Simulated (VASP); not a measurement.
Set up this calculation in VASP 6.6.1, as the native input.

```
Task                   : single point
Functional             : PBE
Potentials or basis    : VASP PAW PBE potentials, release 64 (Os, Ga_d)
Cutoff                 : 520 eV
k mesh                 : 5 × 5 × 5
Occupations            : methfessel-paxton, width 0.0848 eV
Spin                   : no spin polarisation
Dipole correction      : no
Further INCAR settings : ALGO = Fast; EDIFF = 1e-06; NBANDS = 43
```

The structure of Ga2Os lies in POSCAR:

```
Ga2Os
1.0
    0.0000000000      2.3466529100      4.3304162500
    4.0804036500      0.0000000000      4.3304162500
    4.0804036500      2.3466529100      0.0000000000
Os Ga
2 4
Direct
    0.0000000000      0.0000000000      0.0000000000
    0.2500000000      0.2500000000      0.2500000000
    0.6700000000      0.3300000000      0.3300000000
    0.3300000000      0.6700000000      0.6700000000
    0.5800000000      0.9200000000      0.9200000000
    0.9200000000      0.5800000000      0.5800000000
```

One way to write it, as run:

INCAR

```
PREC     = Accurate       # precision mode
ENCUT    = 520            # plane-wave cutoff, eV
EDIFF    = 1E-6           # SCF threshold, eV
ISMEAR   = 1              # smearing method
SIGMA    = 0.0848         # smearing width, eV
LREAL    = False          # projectors in reciprocal space
LASPH    = True           # aspherical terms in the spheres
NELM     = 60             # most SCF steps
ALGO     = Fast           # electronic algorithm
ISIF     = 2              # what is computed and relaxed
LWAVE    = False          # write WAVECAR
LCHARG   = False          # write CHGCAR
GGA      = PE             # functional
NBANDS   = 43             # bands
```

KPOINTS

```
Automatic mesh
0
Gamma
  5 5 5
```

Potentials or basis: VASP PAW PBE potentials, release 64 (Os, Ga_d).

Run with:

```console
$ cat potpaw_PBE.64/Os/POTCAR potpaw_PBE.64/Ga_d/POTCAR > POTCAR
$ mpirun -np 1 vasp_std > vasp.out
```

It gave:

```
Pressure               : 11.3 GPa
Largest force          : 0.265 eV/Å
Band gap on the k mesh : 0.73 eV, indirect (least direct gap 1.23 eV)
```

Caveat: spin-orbit coupling is left out, which moves the levels of the heavy elements; an odd mesh through Γ misses points on the zone boundary, where band edges often lie.

It took 2.3 min on 1 thread of Intel(R) Xeon(R) Platinum 8488C (Sapphire Rapids), with other jobs on the host, peak memory 0.28 GiB.
